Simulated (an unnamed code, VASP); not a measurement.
**BAs in two plane-wave programs**

One calculation is typed for both programs; each brings its own data sets. How far apart do they land? The cell is taken from a series of runs on this material, whose earlier steps may have relaxed, scaled, displaced or heated it; both programs get it as it stands.

Calculated with the unnamed code; plane waves, with VASP 6.6.1 beside it; PBE.

## 1. Starting point

The structure is cubic, space group F-43m (No. 216). The conventional cell has a = 4.809 Å, b = 4.809 Å, c = 4.809 Å, α = 90.00°, β = 90.00°, γ = 90.00°. Nearest to B lie 4 As at 2.08 Å. Nearest to As lie 4 B at 2.08 Å. Farther neighbours are not listed.

Structure file:

```
B As
1.0
     0.00000    2.40466    2.40466
     2.40466    0.00000    2.40466
     2.40466    2.40466    0.00000
B As
1 1
Cartesian
  0.0000 0.0000 0.0000
  1.2023 1.2023 1.2023
```

## 2. VASP: zone-centre phonons, PBE

Second derivatives magnify differences that forces hide, and they need a tight electronic threshold.

Lines of VASP's logs that name or quote its potential files are left out.

Input file INCAR:

```
SYSTEM = BAs
PREC = Accurate
ENCUT = 500
EDIFF = 1E-08
NELM = 120
ISMEAR = 0
SIGMA = 0.01
LREAL = .FALSE.
ALGO = Normal
GGA = PE
NBANDS = 10
LORBIT = 11
LWAVE = .FALSE.
LCHARG = .FALSE.
ISIF = 2
IBRION = 8
LEPSILON = .TRUE.
LASPH = .TRUE.
GGA_COMPAT = .FALSE.
EFERMI = MIDGAP
KPAR = 2
```

Input file POSCAR:

```
BAs
1.0
    0.0000000000      2.4046637565      2.4046637565
    2.4046637565      0.0000000000      2.4046637565
    2.4046637565      2.4046637565      0.0000000000
B As
1 1
Direct
    0.0000000000      0.0000000000      0.0000000000
    0.2500000000      0.2500000000      0.2500000000
```

Input file KPOINTS:

```
Automatic mesh
0
Gamma
12 12 12
0 0 0
```

The projector-augmented-wave data sets are B and As (PBE family, release 64).

On the command line:

```console
$ mpirun -np 2 vasp_std
```

Numbers of over 12 decimals in the logs are rounded to 6 here.

Log:

```text
[banner, memory and clock lines left out]
running    2 mpi-ranks, on    1 nodes
 distrk:  each k-point on    1 cores,    2 groups
 distr:  one band on    1 cores,    1 groups

 POSCAR found type information on POSCAR B As
 POSCAR found :  2 types and       2 ions
 LDA part: xc-table for (Slater+PW92), standard interpolation
 POSCAR, INCAR and KPOINTS ok, starting setup
 FFT: planning ... GRIDC
 FFT: planning ... GRID_SOFT
 FFT: planning ... GRID
 WAVECAR not read
 entering main loop
       N       E                     dE             d eps       ncg     rms          rms(c)
DAV:   1     0.125028861472E+02    0.12503E+02   -0.37521E+03  1448   0.686E+02
DAV:   2    -0.113740324843E+02   -0.23877E+02   -0.22948E+02  2026   0.107E+02
DAV:   3    -0.120123674832E+02   -0.63833E+00   -0.63716E+00  1746   0.172E+01
DAV:   4    -0.120140217700E+02   -0.16543E-02   -0.16542E-02  1762   0.959E-01
DAV:   5    -0.120140243896E+02   -0.26196E-05   -0.26196E-05  1720   0.373E-02    0.479E+00
DAV:   6    -0.114743100885E+02    0.53971E+00   -0.15812E+00  1548   0.545E+00    0.234E+00
DAV:   7    -0.114195402932E+02    0.54770E-01   -0.18115E-01  1758   0.224E+00    0.962E-01
DAV:   8    -0.114130212107E+02    0.65191E-02   -0.20416E-02  1588   0.858E-01    0.992E-02
DAV:   9    -0.114133275434E+02   -0.30633E-03   -0.74323E-04  1654   0.169E-01    0.566E-02
DAV:  10    -0.114134927084E+02   -0.16517E-03   -0.22038E-04  1566   0.956E-02    0.130E-02
DAV:  11    -0.114134984078E+02   -0.56994E-05   -0.61072E-06  1834   0.177E-02    0.109E-02
DAV:  12    -0.114134984610E+02   -0.53138E-07   -0.28454E-06  1576   0.984E-03    0.328E-03
DAV:  13    -0.114134985107E+02   -0.49677E-07   -0.84570E-08  1772   0.203E-03    0.114E-03
DAV:  14    -0.114134986287E+02   -0.11806E-06   -0.16496E-08  1580   0.880E-04    0.116E-04
DAV:  15    -0.114134986336E+02   -0.49262E-08   -0.38823E-10   912   0.156E-04
   1 F= -.11413499E+02 E0= -.11413499E+02  d E =0.000000E+00
 Linear response reoptimize wavefunctions to high precision
DAV:   1    -0.114134986242E+02    0.93981E-08   -0.10419E-10   996   0.590E-05
DAV:   2    -0.114134986242E+02    0.49454E-11   -0.41528E-12   868   0.150E-05
 Linear response G [H, r] |phi>, progress :
  Direction:   1
       N       E                     dE             d eps       ncg     rms
RMM:   1    -0.474888885941E+02   -0.47489E+02   -0.56429E+01  3642   0.462E+01
RMM:   2    -0.364836062204E+02    0.11005E+02   -0.30861E+00  2377   0.113E+01
RMM:   3    -0.364811507870E+02    0.24554E-02   -0.40480E-02  2483   0.926E-01
RMM:   4    -0.364797924524E+02    0.13583E-02   -0.17454E-03  2552   0.105E-01
RMM:   5    -0.364796642388E+02    0.12821E-03   -0.15524E-04  2555   0.125E-02
RMM:   6    -0.364796511235E+02    0.13115E-04   -0.18345E-05  2554   0.199E-03
RMM:   7    -0.364796497314E+02    0.13921E-05   -0.39119E-06  2333   0.521E-04
RMM:   8    -0.364796495619E+02    0.16948E-06   -0.28759E-06  2094   0.340E-04
RMM:   9    -0.364796494866E+02    0.75306E-07   -0.31470E-06  1932   0.320E-04
RMM:  10    -0.364796491452E+02    0.34142E-06   -0.43185E-06  1677   0.320E-04
RMM:  11    -0.364796482155E+02    0.92971E-06   -0.61177E-06  1517   0.320E-04
 Linear response G [H, r] |phi>, progress :
  Direction:   2
       N       E                     dE             d eps       ncg     rms
RMM:   1    -0.468690150758E+02   -0.46869E+02   -0.82294E+01  3647   0.440E+01
RMM:   2    -0.381940912895E+02    0.86749E+01   -0.21045E+00  2364   0.984E+00
RMM:   3    -0.382014565812E+02   -0.73653E-02   -0.28774E-02  2511   0.754E-01
RMM:   4    -0.382003204699E+02    0.11361E-02   -0.15949E-03  2540   0.845E-02
RMM:   5    -0.382001980532E+02    0.12242E-03   -0.14632E-04  2571   0.103E-02
RMM:   6    -0.382001853552E+02    0.12698E-04   -0.15257E-05  2547   0.171E-03
RMM:   7    -0.382001840153E+02    0.13399E-05   -0.16543E-06  2297   0.496E-04
RMM:   8    -0.382001838651E+02    0.15028E-06   -0.17633E-07  2104   0.346E-04
RMM:   9    -0.382001838646E+02    0.43408E-09    0.24666E-08  1967   0.329E-04
 Linear response G [H, r] |phi>, progress :
  Direction:   3
       N       E                     dE             d eps       ncg     rms
RMM:   1    -0.255495327334E+02   -0.25550E+02    0.11737E+02  3464   0.431E+01
RMM:   2    -0.222636243959E+02    0.32859E+01   -0.24500E+00  2340   0.994E+00
RMM:   3    -0.222602978467E+02    0.33265E-02   -0.30546E-02  2483   0.924E-01
RMM:   4    -0.222600995180E+02    0.19833E-03   -0.29017E-04  2546   0.107E-01
RMM:   5    -0.222601036979E+02   -0.41799E-05   -0.95937E-07  2520   0.136E-02
RMM:   6    -0.222601042859E+02   -0.58802E-06    0.68865E-07  2518   0.195E-03
RMM:   7    -0.222601043548E+02   -0.68873E-07    0.82017E-07  2270   0.391E-04
RMM:   8    -0.222601043997E+02   -0.44874E-07    0.68172E-07  2038   0.179E-04
RMM:   9    -0.222601044354E+02   -0.35704E-07   -0.20749E-07  1826   0.157E-04
RMM:  10    -0.222601044358E+02   -0.45006E-09   -0.21226E-07  1597   0.157E-04
RMM:  11    -0.222601044354E+02    0.44269E-09    0.92764E-07  1433   0.157E-04
RMM:  12    -0.222601044225E+02    0.12840E-07   -0.36847E-07  1294   0.157E-04
 Linear response to external field (no local field effect), progress :
  Direction:   1
       N       E                     dE             d eps       ncg     rms          rms(c)
[...]
RMM:   1    -0.687110445599E+00   -0.68711E+00   -0.31302E+00 12646   0.303E+00
RMM:   2    -0.705333938852E+00   -0.18223E-01   -0.72495E-03  9253   0.418E-01    0.128E+00
RMM:   3    -0.697348715484E+00    0.79852E-02   -0.58484E-03  9447   0.452E-01    0.754E-01
RMM:   4    -0.732658226468E+00   -0.35310E-01   -0.86693E-03  9250   0.578E-01    0.840E-02
RMM:   5    -0.738521868803E+00   -0.58636E-02   -0.19780E-04  9450   0.942E-02    0.124E-02
RMM:   6    -0.738853342538E+00   -0.33147E-03   -0.31447E-06  9716   0.132E-02    0.631E-03
RMM:   7    -0.739126673481E+00   -0.27333E-03   -0.22893E-06  9439   0.114E-02    0.529E-04
RMM:   8    -0.739134450757E+00   -0.77773E-05   -0.81343E-09 10025   0.802E-04    0.163E-04
RMM:   9    -0.739133045110E+00    0.14056E-05   -0.74032E-09  9288   0.335E-04    0.413E-05
RMM:  10    -0.739133486097E+00   -0.44099E-06   -0.85708E-09  8702   0.102E-04    0.513E-06
 change of polarisation eV/A/(eV/A) component  1 :     1.365     0.355     0.218
 dielectric tensor                  component  1 :     9.879     2.311     1.421
 Linear response to external field, progress :
  Direction:   2
       N       E                     dE             d eps       ncg     rms          rms(c)
RMM:   1    -0.687196910722E+00   -0.68720E+00   -0.31311E+00 12642   0.303E+00
RMM:   2    -0.705334740237E+00   -0.18138E-01   -0.71893E-03  9254   0.417E-01    0.128E+00
RMM:   3    -0.697348906220E+00    0.79858E-02   -0.58505E-03  9448   0.452E-01    0.754E-01
RMM:   4    -0.732658365779E+00   -0.35309E-01   -0.86723E-03  9253   0.578E-01    0.840E-02
RMM:   5    -0.738522500634E+00   -0.58641E-02   -0.19841E-04  9450   0.943E-02    0.124E-02
RMM:   6    -0.738853682275E+00   -0.33118E-03   -0.32856E-06  9715   0.132E-02    0.631E-03
RMM:   7    -0.739127054424E+00   -0.27337E-03   -0.23423E-06  9446   0.114E-02    0.528E-04
RMM:   8    -0.739134794470E+00   -0.77400E-05   -0.43887E-09 10043   0.801E-04    0.163E-04
RMM:   9    -0.739133398501E+00    0.13960E-05    0.68579E-09  9261   0.337E-04    0.416E-05
RMM:  10    -0.739133838926E+00   -0.44043E-06    0.10480E-08  8717   0.100E-04    0.538E-06
 change of polarisation eV/A/(eV/A) component  2 :     0.295     1.365     0.215
 dielectric tensor                  component  2 :     1.922     9.879     1.401
 Linear response to external field, progress :
  Direction:   3
       N       E                     dE             d eps       ncg     rms          rms(c)
RMM:   1    -0.687243532886E+00   -0.68724E+00   -0.31316E+00 12647   0.303E+00
RMM:   2    -0.705334555378E+00   -0.18091E-01   -0.71885E-03  9253   0.418E-01    0.128E+00
RMM:   3    -0.697348950531E+00    0.79856E-02   -0.58442E-03  9447   0.452E-01    0.754E-01
RMM:   4    -0.732659081840E+00   -0.35310E-01   -0.86665E-03  9251   0.578E-01    0.840E-02
RMM:   5    -0.738522042442E+00   -0.58630E-02   -0.19782E-04  9451   0.943E-02    0.124E-02
RMM:   6    -0.738853456557E+00   -0.33141E-03   -0.31594E-06  9723   0.132E-02    0.631E-03
RMM:   7    -0.739126821932E+00   -0.27337E-03   -0.23017E-06  9436   0.114E-02    0.529E-04
RMM:   8    -0.739134617368E+00   -0.77954E-05   -0.88344E-09 10020   0.802E-04    0.163E-04
RMM:   9    -0.739133208599E+00    0.14088E-05   -0.78478E-09  9266   0.336E-04    0.416E-05
RMM:  10    -0.739133649166E+00   -0.44057E-06   -0.60889E-09  8721   0.999E-05    0.533E-06
 change of polarisation eV/A/(eV/A) component  3 :     0.244     0.330     1.365
 dielectric tensor                  component  3 :     1.585     2.145     9.879
 Linear response DOF=           2
 Linear response progress:
  Degree of freedom:   1/  2
       N       E                     dE             d eps       ncg     rms          rms(c)
RMM:   1    -0.427776122804E-01   -0.42778E-01    0.33873E-03 13178   0.108E+00
RMM:   2    -0.400197109143E-01    0.27579E-02   -0.12563E-03  8779   0.215E-01    0.928E-02
RMM:   3    -0.400841155160E-01   -0.64405E-04   -0.19062E-04  9277   0.608E-02    0.497E-02
RMM:   4    -0.403466241173E-01   -0.26251E-03   -0.15305E-04  9043   0.581E-02    0.793E-03
RMM:   5    -0.403122553070E-01    0.34369E-04   -0.65262E-06  9530   0.924E-03    0.693E-04
RMM:   6    -0.403091678799E-01    0.30874E-05   -0.53484E-07  9567   0.852E-04    0.332E-04
RMM:   7    -0.403085224329E-01    0.64545E-06   -0.31383E-07  9611   0.411E-04    0.517E-05
RMM:   8    -0.403086921553E-01   -0.16972E-06   -0.14573E-07  9780   0.958E-05    0.167E-05
RMM:   9    -0.403086555238E-01    0.36632E-07   -0.14665E-07 10002   0.384E-05    0.465E-06
RMM:  10    -0.403086617787E-01   -0.62549E-08   -0.15905E-07  9695   0.184E-05    0.792E-07
RMM:  11    -0.403086639553E-01   -0.21766E-08   -0.13437E-07  9041   0.127E-05    0.184E-07
RMM:  12    -0.403086631662E-01    0.78906E-09   -0.14600E-07  5791   0.118E-05    0.626E-08
 first order change of Fermi-energy  -0.24596E+01
 force on displaced ion       1 direction 1 : -16.156  -0.000  -0.000
 Born effective charge ion    1 direction 1 :  -0.473   0.000   0.000
 Linear response progress:
  Degree of freedom:   2/  2
       N       E                     dE             d eps       ncg     rms          rms(c)
RMM:   1    -0.389404423432E-01   -0.38940E-01    0.33133E-02 13421   0.114E+00
RMM:   2    -0.368191307214E-01    0.21213E-02   -0.36427E-04  8906   0.213E-01    0.935E-02
RMM:   3    -0.367340544531E-01    0.85076E-04    0.90080E-05  9502   0.293E-02    0.557E-02
RMM:   4    -0.367427865726E-01   -0.87321E-05    0.66324E-05  9287   0.365E-02    0.359E-03
RMM:   5    -0.367503512940E-01   -0.75647E-05    0.92227E-06  9729   0.372E-03    0.852E-04
RMM:   6    -0.367486843926E-01    0.16669E-05   -0.25677E-07  9576   0.103E-03    0.230E-04
RMM:   7    -0.367464459077E-01    0.22385E-05   -0.56220E-07  9825   0.381E-04    0.348E-05
RMM:   8    -0.367464442581E-01    0.16496E-08   -0.98848E-07 10037   0.459E-05    0.243E-05
RMM:   9    -0.367465844503E-01   -0.14019E-06   -0.10178E-06  9886   0.452E-05    0.312E-06
RMM:  10    -0.367465722766E-01    0.12174E-07   -0.10134E-06  9482   0.126E-05    0.182E-06
RMM:  11    -0.367465597093E-01    0.12567E-07   -0.91007E-07  8843   0.122E-05    0.173E-07
RMM:  12    -0.367465542786E-01    0.54307E-08   -0.86795E-07  6115   0.113E-05    0.621E-08
 first order change of Fermi-energy   0.24598E+01
 force on displaced ion       2 direction 1 : -16.159  -0.000  -0.000
 Born effective charge ion    2 direction 1 :   0.467   0.000   0.000
 Born effective charges drift removed
 Linear response finished
```

Parts of OUTCAR (step 2):

```text
ion  position               nearest neighbor table
   1  0.000  0.000  0.000-   2 2.08   2 2.08   2 2.08   2 2.08
   2  0.250  0.250  0.250-   1 2.08   1 2.08   1 2.08   1 2.08

  LATTYP: Found a face centered cubic cell.
 ALAT       =     4.8093275130

 Subroutine GETGRP returns: Found 24 space group operations
 (whereof 24 operations were pure point group operations)

The static configuration has the point symmetry T_d .

 Found     72 irreducible k-points:

   k-points           NKPTS =     72   k-points in BZ     NKDIM =     72   number of bands    NBANDS=     10

   dimension x,y,z NGX =    28 NGY =   28 NGZ =   28
   dimension x,y,z NGXF=    56 NGYF=   56 NGZF=   56

   ENCUT  =  500.0 eV  36.75 Ry    6.06 a.u.   6.20  6.20  6.20*2*pi/ulx,y,z

   NELECT =       8.0000    total number of electrons

 k-points in reciprocal lattice and weights: Automatic mesh
   0.00000000  0.00000000  0.00000000       0.001
   0.08333333  0.00000000  0.00000000       0.005
   0.16666667  0.00000000  0.00000000       0.005
   0.25000000  0.00000000  0.00000000       0.005
   0.33333333  0.00000000  0.00000000       0.005
   0.41666667  0.00000000  0.00000000       0.005
   0.50000000  0.00000000  0.00000000       0.002
   0.08333333  0.08333333  0.00000000       0.003
   0.16666667  0.08333333  0.00000000       0.014
[...]
-0.33333333  0.50000000  0.16666667       0.007
  -0.25000000  0.50000000  0.25000000       0.003

 average (electrostatic) potential at core
       1 -27.0381       2 -48.9718

  Total        0.1042726      0.1042726      0.1042726      0.0000000     -0.0000000     -0.0000000
  in kB        6.0074177      6.0074177      6.0074177      0.0000000     -0.0000000     -0.0000000
  external PRESSURE =       6.0074177 kB  Pullay stress =       0.0000000 kB

  energy-cutoff  :      500.00
  volume of cell :       27.81
      direct lattice vectors                 reciprocal lattice vectors
     0.000000000  2.404663757  2.404663757    -0.207929279  0.207929279  0.207929279
     2.404663757  0.000000000  2.404663757     0.207929279 -0.207929279  0.207929279
     2.404663757  2.404663757  0.000000000     0.207929279  0.207929279 -0.207929279

 POSITION                                       TOTAL-FORCE (eV/Angst)
 -----------------------------------------------------------------------------------
      0.00000      0.00000      0.00000        -0.000000     -0.000000     -0.000000
      1.20233      1.20233      1.20233         0.000000      0.000000      0.000000
 -----------------------------------------------------------------------------------
    total drift:                               -0.000000     -0.000000     -0.000000

 MACROSCOPIC STATIC DIELECTRIC TENSOR (including local field effects in DFT)
 ------------------------------------------------------
           9.878879     0.000000     0.000000
           0.000000     9.878879     0.000000
           0.000000     0.000000     9.878879
 ------------------------------------------------------

 PIEZOELECTRIC TENSOR (including local field effects)  for field in x, y, z        (C/m^2)
          XX          YY          ZZ          XY          YZ          ZX
  --------------------------------------------------------------------------------
  x    -0.00000     0.00000     0.00000     0.00000     0.06953     0.00000
  y     0.00000    -0.00000    -0.00000     0.00000     0.00000     0.06953
  z     0.00000    -0.00000     0.00000     0.06953     0.00000     0.00000

 BORN EFFECTIVE CHARGES (including local field effects) (in |e|, cummulative output)
 ---------------------------------------------------------------------------------
 ion    1
    1    -0.47253    -0.00000     0.00000
    2     0.00000    -0.47253     0.00000
    3     0.00000     0.00000    -0.47253
 ion    2
    1     0.47253     0.00000     0.00000
    2    -0.00000     0.47253     0.00000
    3     0.00000     0.00000     0.47253

 Eigenvectors and eigenvalues of the dynamical matrix
 ----------------------------------------------------

   1 f  =   20.443718 THz   128.451666 2PiTHz  681.929017 cm-1    84.548384 meV
             X         Y         Z           dx          dy          dz
      0.000000  0.000000  0.000000    -0.934815    0.000000    0.000000
      1.202332  1.202332  1.202332     0.355134    0.000000    0.000000

   2 f  =   20.443718 THz   128.451666 2PiTHz  681.929017 cm-1    84.548384 meV
             X         Y         Z           dx          dy          dz
      0.000000  0.000000  0.000000     0.000000    0.934815    0.000000
      1.202332  1.202332  1.202332     0.000000   -0.355134    0.000000

   3 f  =   20.443718 THz   128.451666 2PiTHz  681.929017 cm-1    84.548384 meV
             X         Y         Z           dx          dy          dz
      0.000000  0.000000  0.000000     0.000000    0.000000   -0.934815
      1.202332  1.202332  1.202332     0.000000    0.000000    0.355134

   4 f/i=    0.000598 THz     0.003759 2PiTHz    0.019955 cm-1     0.002474 meV
             X         Y         Z           dx          dy          dz
      0.000000  0.000000  0.000000     0.000000   -0.296236    0.195869
      1.202332  1.202332  1.202332     0.000000   -0.779777    0.515584

   5 f/i=    0.000598 THz     0.003759 2PiTHz    0.019955 cm-1     0.002474 meV
             X         Y         Z           dx          dy          dz
      0.000000  0.000000  0.000000     0.355134    0.000000    0.000000
      1.202332  1.202332  1.202332     0.934815    0.000000    0.000000

   6 f/i=    0.000598 THz     0.003759 2PiTHz    0.019955 cm-1     0.002474 meV
             X         Y         Z           dx          dy          dz
      0.000000  0.000000  0.000000     0.000000   -0.195869   -0.296236
      1.202332  1.202332  1.202332     0.000000   -0.515584   -0.779777

 MACROSCOPIC STATIC DIELECTRIC TENSOR IONIC CONTRIBUTION
 ------------------------------------------------------
           0.089922    -0.000000     0.000000
          -0.000000     0.089922     0.000000
           0.000000     0.000000     0.089922
 ------------------------------------------------------

 ELASTIC MODULI CONTR FROM IONIC RELAXATION (kBar)
 Direction    XX          YY          ZZ          XY          YZ          ZX
 --------------------------------------------------------------------------------
 XX          -0.0000     -0.0000     -0.0000     -0.0000     -0.0000     -0.0000
 YY          -0.0000     -0.0000     -0.0000     -0.0000     -0.0000     -0.0000
 ZZ          -0.0000     -0.0000     -0.0000     -0.0000     -0.0000     -0.0000
 XY          -0.0000     -0.0000     -0.0000   -153.3031      0.0000      0.0000
 YZ          -0.0000     -0.0000     -0.0000      0.0000   -153.3031      0.0000
 ZX          -0.0000     -0.0000     -0.0000      0.0000      0.0000   -153.3031
 --------------------------------------------------------------------------------

 PIEZOELECTRIC TENSOR IONIC CONTR  for field in x, y, z        (C/m^2)
          XX          YY          ZZ          XY          YZ          ZX
  --------------------------------------------------------------------------------
  x    -0.00000    -0.00000    -0.00000     0.00000    -0.11048    -0.00000
  y    -0.00000    -0.00000    -0.00000     0.00000     0.00000    -0.11048
  z    -0.00000    -0.00000    -0.00000    -0.11048     0.00000     0.00000
```

Energies printed during the response cycles are not total energies of the cell.

[end of part 1 of 2]

[Lines on the potential files, build, host, timing and source positions are cut from VASP's logs without a mark.]

[Logs are printed without paths, hosts, clocks, repeated set-up lines and the standing remarks that a program may print on its own settings, such as how far it seeks lower states.]

[Hosts, paths, dates, database ids (printed as entryN), source tags and the programs' standing remarks are cut or masked in the printed files.]

[VASP runs that did not converge can be left out without a line of their own.]
